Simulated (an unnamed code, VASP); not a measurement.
# Cross-check of CuIr2S4 (Cuproiridsite) between VASP and the unnamed code, part 2 of 2

Wanted: the spread between two codes on one cell, functional and k mesh. The two relaxations start from unlike cells of this crystal (the structure described is the unnamed code's start), so only their ends are compared.

VASP 6.6.1 and the unnamed code.

So far: The starting structure; VASP: relaxation of cell and atoms, LDA.

## Step 3: unnamed code: relaxation of cell and atoms, LDA

Level of this step: the unnamed code beside VASP: Kohn-Sham DFT, plane waves, LDA (unnamed code).

The unnamed code runs on its default PAW (the set named soft_2) files.

Its own start cell and the same functional (in two slightly different forms), mesh and smearing now go to the unnamed code, which takes its cutoff from its data sets.

Input file input.yaml:

```yaml
crystal:
  lattice:
    - [0.0, 4.9237, 4.9237]
    - [4.9237, 0.0, 4.9237]
    - [4.9237, 4.9237, 0.0]
  atoms:
    - { symbol: Cu, position: [0.0, 0.0, 0.0] }
    - { symbol: Cu, position: [0.25, 0.25, 0.25] }
    - { symbol: Ir, position: [0.625, 0.625, 0.625] }
    - { symbol: Ir, position: [0.125, 0.625, 0.625] }
    - { symbol: Ir, position: [0.625, 0.625, 0.125] }
    - { symbol: Ir, position: [0.625, 0.125, 0.625] }
    - { symbol: S, position: [0.385, 0.385, 0.385] }
    - { symbol: S, position: [0.405, 0.865, 0.865] }
    - { symbol: S, position: [0.385, 0.385, 0.845] }
    - { symbol: S, position: [0.865, 0.405, 0.865] }
    - { symbol: S, position: [0.845, 0.385, 0.385] }
    - { symbol: S, position: [0.865, 0.865, 0.865] }
    - { symbol: S, position: [0.385, 0.845, 0.385] }
    - { symbol: S, position: [0.865, 0.865, 0.405] }
kpoints:
  mp_grid: { grid: [6, 6, 6] }
hamiltonian:
  xc: lda
scf:
  occupations: { method: gaussian, width: 0.1 }
output:
  forces: true
  stress: true
  eigenvalues: true
  write_density: true
  write_potential: true
  elf: true
  volumetric_format: npy
relax:
  adjacent_minimum: "off"
  f_tol: 0.005
  max_steps: 60
  cell: { stress_tol: 0.03 }
```

The run is started by

```sh
> dft run input.yaml --threads 8 --pin off --max-ram 16384MiB --backend cpu --events-out ev --progress --plain --runs-dir out
```

Numbers of over 12 decimals in the logs are rounded to 6 here.

Output:

```text
Engine: dft, aarch64-unknown-linux-gnu
Pseudopotentials: kind: paw
Pseudopotential: Cu, paw, valence charge 19, recommended cutoff 420 eV (normal), Cu.paw
Pseudopotential: Ir, paw, valence charge 17, recommended cutoff 420 eV (normal), Ir.paw
Pseudopotential: S, paw, valence charge 6, recommended cutoff 420 eV (normal), S.paw
Functional definition: SPW92
  exchange = slater_x
  correlation = pw_c
Crystal: 14 atoms, lattice volume = 238.729 Å³
Basis set: ecut = 420 eV, 4645 PW (Γ)
Bands: 93, of which v1, the nominal top of the filled ones, is band 77 counted from 1 (76 counted from 0)
Symmetry: 48 space group operations
Space group: Fd-3m (ITA 227), of the structure as read, at distance tolerance 6.2e-5 Å
k-points: 16 of 216
Non-local potential: Cu, projectors of the file, l = 0: 3, l = 1: 2, l = 2: 3, l = 3: 1
Non-local potential: Ir, projectors of the file, l = 0: 3, l = 1: 2, l = 2: 2, l = 3: 1
Non-local potential: S, projectors of the file, l = 0: 2, l = 1: 2, l = 2: 2
PAW form: soft (Blöchl's): semilocal exchange-correlation on the pseudo side does not see the compensation charge
PAW frozen core: Cu, regenerated for the run's functional, and the local potential with it (the file was generated under x = pbe(κ = 0.804, μ = 0.219515), c = pbe(β = 0.066725))
PAW frozen core: Ir, regenerated for the run's functional, and the local potential with it (the file was generated under x = pbe(κ = 0.804, μ = 0.219515), c = pbe(β = 0.066725))
PAW frozen core: S, regenerated for the run's functional, and the local potential with it (the file was generated under x = pbe(κ = 0.804, μ = 0.219515), c = pbe(β = 0.066725))
PAW one-centre angular grid: Cu, 590 points (default); XC on 64 Gauss nodes
PAW one-centre angular grid: Ir, 590 points (default); XC on 64 Gauss nodes
PAW one-centre angular grid: S, 110 points (default); XC on 64 Gauss nodes
Initial density: superposition of atomic densities (neutral atoms: chi_scale 0, normalization atom), corrected by the library's trained network
Initial wavefunctions: pseudopotential atomic-orbital guess
Functional: x = slater, c = lda
SCF iter   1: F=—  HF=-66727.491477 eV  |F-HF|=—  |Δ(HF+E_count)|=         —  Δρ=1.14e-2  dr2=2.59e-1  ethr=1.77e-3  ⟨swp⟩=5.5  Hψ=5491  notcnv=0  defer=20
preconditioner: auto → LDOS  [metal: Δε(μ)=0.085 eV  Ē_g=8.567 eV  σ=0.100 eV  W_gap=0.40  n_scr=58 (ndim 8)  ℏωp=24.7 eV  f_vac=0.030  D(μ)=8.48/eV (n_scr^D=58)  β→1.0]
SCF iter   2: F=—  HF=-66727.478179 eV  |F-HF|=—  |Δ(HF+E_count)|=   1.33e-2  Δρ=8.99e-3  dr2=9.76e-2  ethr=1.68e-4  ⟨swp⟩=2.0  Hψ=3089  notcnv=0  defer=103
SCF iter   3: F=—  HF=-66727.456138 eV  |F-HF|=—  |Δ(HF+E_count)|=   2.20e-2  Δρ=6.29e-3  dr2=6.27e-2  ethr=6.34e-5  ⟨swp⟩=2.0  Hψ=2754  notcnv=0  defer=103
SCF iter   4: F=—  HF=-66727.449237 eV  |F-HF|=—  |Δ(HF+E_count)|=   6.90e-3  Δρ=3.94e-3  dr2=2.53e-2  ethr=4.07e-5  ⟨swp⟩=1.0  Hψ=1586  notcnv=0  defer=59
SCF iter   5: F=—  HF=-66727.445541 eV  |F-HF|=—  |Δ(HF+E_count)|=   3.70e-3  Δρ=1.50e-3  dr2=4.11e-3  ethr=1.65e-5  ⟨swp⟩=2.0  Hψ=1569  notcnv=0  defer=59
SCF iter   6: F=—  HF=-66727.444985 eV  |F-HF|=—  |Δ(HF+E_count)|=   5.56e-4  Δρ=3.26e-4  dr2=2.11e-4  ethr=2.67e-6  ⟨swp⟩=2.0  Hψ=1674  notcnv=0  defer=43
SCF iter   7: F=—  HF=-66727.444979 eV  |F-HF|=—  |Δ(HF+E_count)|=   6.13e-6  Δρ=1.63e-4  dr2=4.59e-5  ethr=1.37e-7  ⟨swp⟩=1.1  Hψ=1399  notcnv=0  defer=43
SCF iter   8: F=—  HF=-66727.444710 eV  |F-HF|=—  |Δ(HF+E_count)|=   2.69e-4  Δρ=4.45e-5  dr2=3.02e-6  ethr=2.98e-8  ⟨swp⟩=2.2  Hψ=1987  notcnv=0  defer=43
SCF iter   9: F=—  HF=-66727.444710 eV  |F-HF|=—  |Δ(HF+E_count)|=   3.70e-7  Δρ=7.97e-6  dr2=1.14e-7  ethr=1.96e-9  ⟨swp⟩=2.0  Hψ=1656  notcnv=0  defer=43
SCF iter  10: F=-66727.444710 eV  HF=-66727.444710 eV  |F-HF|=7.13e-10  |Δ(HF+E_count)|=   5.82e-9  Δρ=1.27e-6  dr2=2.22e-9  ethr=6.49e-11  ⟨swp⟩=13.4  Hψ=9810  notcnv=0
SCF 1 converged in 10 iterations: F = -66727.444710 eV  dr2 = 2.22e-9
  greatest PAW one-centre occupation: 1.000 electrons in one spin orbital (limit 2), on the Cu atom at site 1 (counted from 0), in its partial waves of l = 0
relax step   1: F+E_penalty+E_count = -66727.44470994 eV  Δ(F+E_penalty+E_count) = +0.000e0 eV  max|allowed force component| = 1.063e-1 eV/Å  Δτ_max = 0.0000 Å  P = -5.869 GPa  Ω = 238.729 Å³  (10 SCF iters, dr2 threshold 1.00e-7 eV, accepted)
Crystal: 14 atoms, lattice volume = 229.860 Å³
Basis set: ecut = 420 eV, 4573 PW (Γ)
Initial density: handed on by an earlier stage of this run
Initial wavefunctions: those handed on with the density
iter 1 solved again at ethr=3.81e-5 eV; its pass at ethr=3.10e-3 eV (dr2=5.87e-2 eV) is discarded
SCF iter   1: F=—  HF=-66727.617172 eV  |F-HF|=—  |Δ(HF+E_count)|=         —  Δρ=6.02e-3  dr2=5.96e-2  ethr=3.81e-5  ⟨swp⟩=1.9  Hψ=5901  notcnv=0
[...]
SCF iter   4: F=—  HF=-66727.623312 eV  |F-HF|=—  |Δ(HF+E_count)|=   5.43e-8  Δρ=2.34e-6  dr2=8.25e-9  ethr=1.27e-10  ⟨swp⟩=2.0  Hψ=2596  notcnv=0
SCF iter   5: F=—  HF=-66727.623312 eV  |F-HF|=—  |Δ(HF+E_count)|=   3.11e-9  Δρ=7.79e-7  dr2=1.50e-9  ethr=5.36e-12  ⟨swp⟩=2.0  Hψ=2650  notcnv=0
SCF iter   6: F=—  HF=-66727.623312 eV  |F-HF|=—  |Δ(HF+E_count)|=  1.02e-10  Δρ=1.01e-6  dr2=1.66e-9  ethr=1.00e-12  ⟨swp⟩=2.1  Hψ=1941  notcnv=0
SCF iter   7: F=—  HF=-66727.623312 eV  |F-HF|=—  |Δ(HF+E_count)|=  2.76e-10  Δρ=4.17e-7  dr2=3.01e-10  ethr=1.00e-12  ⟨swp⟩=2.0  Hψ=1616  notcnv=0
SCF iter   8: F=-66727.623312 eV  HF=-66727.623312 eV  |F-HF|=1.46e-11  |Δ(HF+E_count)|=  2.91e-11  Δρ=4.60e-8  dr2=2.92e-12  ethr=1.00e-12  ⟨swp⟩=5.2  Hψ=6432  notcnv=0
SCF 5 converged in 8 iterations: F = -66727.623312 eV  dr2 = 2.92e-12
relax step   5: F+E_penalty+E_count = -66727.62331191 eV  Δ(F+E_penalty+E_count) = +2.238e-3 eV  max|allowed force component| = 1.875e-4 eV/Å  Δτ_max = 0.0000 Å  P = +0.010 GPa  Ω = 228.811 Å³  stress off target by 1.00e-2 GPa  SCF on the basis re-selected at this cell (its energy is not comparable with the rows above)  (8 SCF iters)
basis re-selected at this cell: Δ(F+E_penalty+E_count) = +2.238e-3 eV, ΔP = +0.003 GPa vs the last step (what re-selecting the basis moved, of the pressure what is left beyond the Pulay correction that the steps carried, after the strain that the cell walked since its last selection, with what the two solves' SCF thresholds leave and, on support functions, any second-order correction that the steps lacked; it is no m [...]
SCF converged after 8 iterations
Free energy (F): -66727.623312 eV
Harris-Foulkes:  -66727.623312 eV  (|F-HF|=1.46e-11)
Internal energy: -66727.580551 eV  (E = F + TS)
E sigma→0 (E₀):  -66727.601931 eV
Entropy (-TS):   -0.042761 eV (-3.054 meV/atom)
Fermi energy:    12.218976 eV
--- Per-component energies (eV) ---
  E_band       = -1850.355101
  E_kinetic    = 3977.080700
  E_local      = -19315.437437  (includes V_loc(G=0)·N_el)
  E_nonlocal   = 1347.353892
  E_hartree    = 8095.221555
  E_xc         = -2020.935184
  E_vxc        = -2141.972699  (∫ρ·V_xc dr)
  E_paw        = -43554.525459  (= ΣΔE_a)
  E_vpaw       = -1907.823459  (= ΣTr[D̂ρ^β])
  E_aug_tail   = 0.000592  (compensation charges beyond the density's cutoff)
  E_ewald      = -15260.110519
  E_core_change = 3.771309  (= ΣΔE_core)
  E_smearing   = -0.042761  (= −TS)
  E_closure    = 0.000000  (closes the sum)
  Σ components = -66727.623312   (vs F -66727.623312, Δ=0.00e0)
--- Forces (eV/Å), atoms counted from 1 ---
  atom   1  Cu     0.00000000     0.00000000     0.00000000
  atom   2  Cu    -0.00000000    -0.00000000    -0.00000000
  atom   3  Ir    -0.00000000     0.00000000    -0.00000000
  atom   4  Ir    -0.00000000     0.00000000     0.00000000
  atom   5  Ir    -0.00000000     0.00000000     0.00000000
  atom   6  Ir    -0.00000000     0.00000000     0.00000000
  atom   7  S      0.00018752     0.00018752     0.00018752
  atom   8  S     -0.00018752     0.00018752     0.00018752
  atom   9  S     -0.00018752    -0.00018752     0.00018752
  atom  10  S      0.00018752    -0.00018752     0.00018752
  atom  11  S      0.00018752    -0.00018752    -0.00018752
  atom  12  S     -0.00018752    -0.00018752    -0.00018752
  atom  13  S     -0.00018752     0.00018752    -0.00018752
  atom  14  S      0.00018752     0.00018752    -0.00018752
  max |Σ_I F_I| component: 4.04e-18 eV/Å
--- Stress (GPa, compression-positive) ---
        0.010042      -0.000000      -0.000000
       -0.000000       0.010042       0.000000
       -0.000000       0.000000       0.010042
  P = ⅓ Tr σ = 0.0100 GPa (0.100 kbar)
--- Band table (eV; the first three rows and the last of 16) ---
  k-point 0: bands = [... 73 lower, 11.1452, 11.1452, 11.8605, 11.8605, 11.8605, 15.4178, 15.4178, 15.4178, ... 12 higher]
  k-point 1: bands = [... 73 lower, 11.1641, 11.2754, 11.8055, 11.9172, 11.9172, 15.0674, 15.0674, 15.1837, ... 12 higher]
  k-point 2: bands = [... 73 lower, 11.4080, 11.4080, 11.7739, 11.9673, 11.9673, 14.5765, 14.5765, 14.7556, ... 12 higher]
  k-point 15: bands = [... 73 lower, 11.6835, 12.1276, 12.1276, 12.4593, 12.4593, 13.6198, 13.6198, 13.9507, ... 12 higher]
--- Relaxed structure (4 steps of the walk, 4 accepted, 1 SCFs on fresh bases) ---
  F+E_penalty+E_count = -66727.62331191 eV   max|allowed force component| = 1.875e-4 eV/Å   (the final SCF, on the basis selected at the relaxed cell)
  cell:  # Å, volume = 228.8107 Å³
    - [0, 4.854548, 4.854548]
    - [4.854548, 0, 4.854548]
    - [4.854548, 4.854548, 0]
  atoms:
    - { symbol: Cu, position: [0, 0, 0] }
    - { symbol: Cu, position: [0.25, 0.25, 0.25] }
    - { symbol: Ir, position: [0.625000, 0.625000, 0.625000] }
    - { symbol: Ir, position: [0.125000, 0.625000, 0.625] }
    - { symbol: Ir, position: [0.625000, 0.625000, 0.125000] }
    - { symbol: Ir, position: [0.625000, 0.125000, 0.625] }
    - { symbol: S, position: [0.384181, 0.384181, 0.384181] }
    - { symbol: S, position: [0.402543, 0.865819, 0.865819] }
    - { symbol: S, position: [0.384181, 0.384181, 0.847457] }
    - { symbol: S, position: [0.865819, 0.402543, 0.865819] }
    - { symbol: S, position: [0.847457, 0.384181, 0.384181] }
    - { symbol: S, position: [0.865819, 0.865819, 0.865819] }
    - { symbol: S, position: [0.384181, 0.847457, 0.384181] }
    - { symbol: S, position: [0.865819, 0.865819, 0.402543] }
```

It took 23 s on 8 threads of Arm Neoverse V1, shared host; peak memory 1.3 GiB.

The column dr2 measures how far the density is from self-consistency, as an energy; F and HF (Harris–Foulkes) agree once it is small.

## Step 4: Side by side

Known differences besides the potentials themselves: the data sets hold 154 valence electrons in the unnamed code (on its default PAW (the set named soft_2) files) and 106 in VASP; the cutoff is 420 eV in the unnamed code and 600 eV in VASP; VASP's log shows a relativistic correction to its local exchange, the unnamed code's none; the unnamed code adds a Pulay correction to the stress that steers its cell, VASP none. Total energies have different zeros and are not compared.

The two programs side by side:

| quantity | unnamed code | VASP | difference |
| --- | --- | --- | --- |
| volume (Å³) | 228.81 | 229.87 | -0.46 % |
| edge a after relaxation, in the typed setting (Å) | 6.865 | 6.876 | -0.15 % |

## Step 5: Summary of results

- difference in volume (relaxation of cell and atoms, LDA): -0.46 %

The difference in volume is -0.46 % (relaxation of cell and atoms, LDA), within the 1.2 % picked in this series as the mark of a large difference, as far as the stopping tolerances let one tell. The data sets hold unlike numbers of valence electrons (154 in the unnamed code and 106 in VASP), so part of the differences may come from the potentials. 1 further pair of this series is not shown here. Such differences can come from data sets, numerical settings and the points named under the comparisons, not from the functional's error against experiment.

[Lines on the potential files, build, host, timing and source positions are cut from VASP's logs without a mark.]

[Logs are printed without paths, hosts, clocks, repeated set-up lines and the standing remarks that a program may print on its own settings, such as how far it seeks lower states.]

[Hosts, paths, dates, database ids (printed as entryN), source tags and the programs' standing remarks are cut or masked in the printed files.]

[VASP runs that did not converge can be left out without a line of their own.]
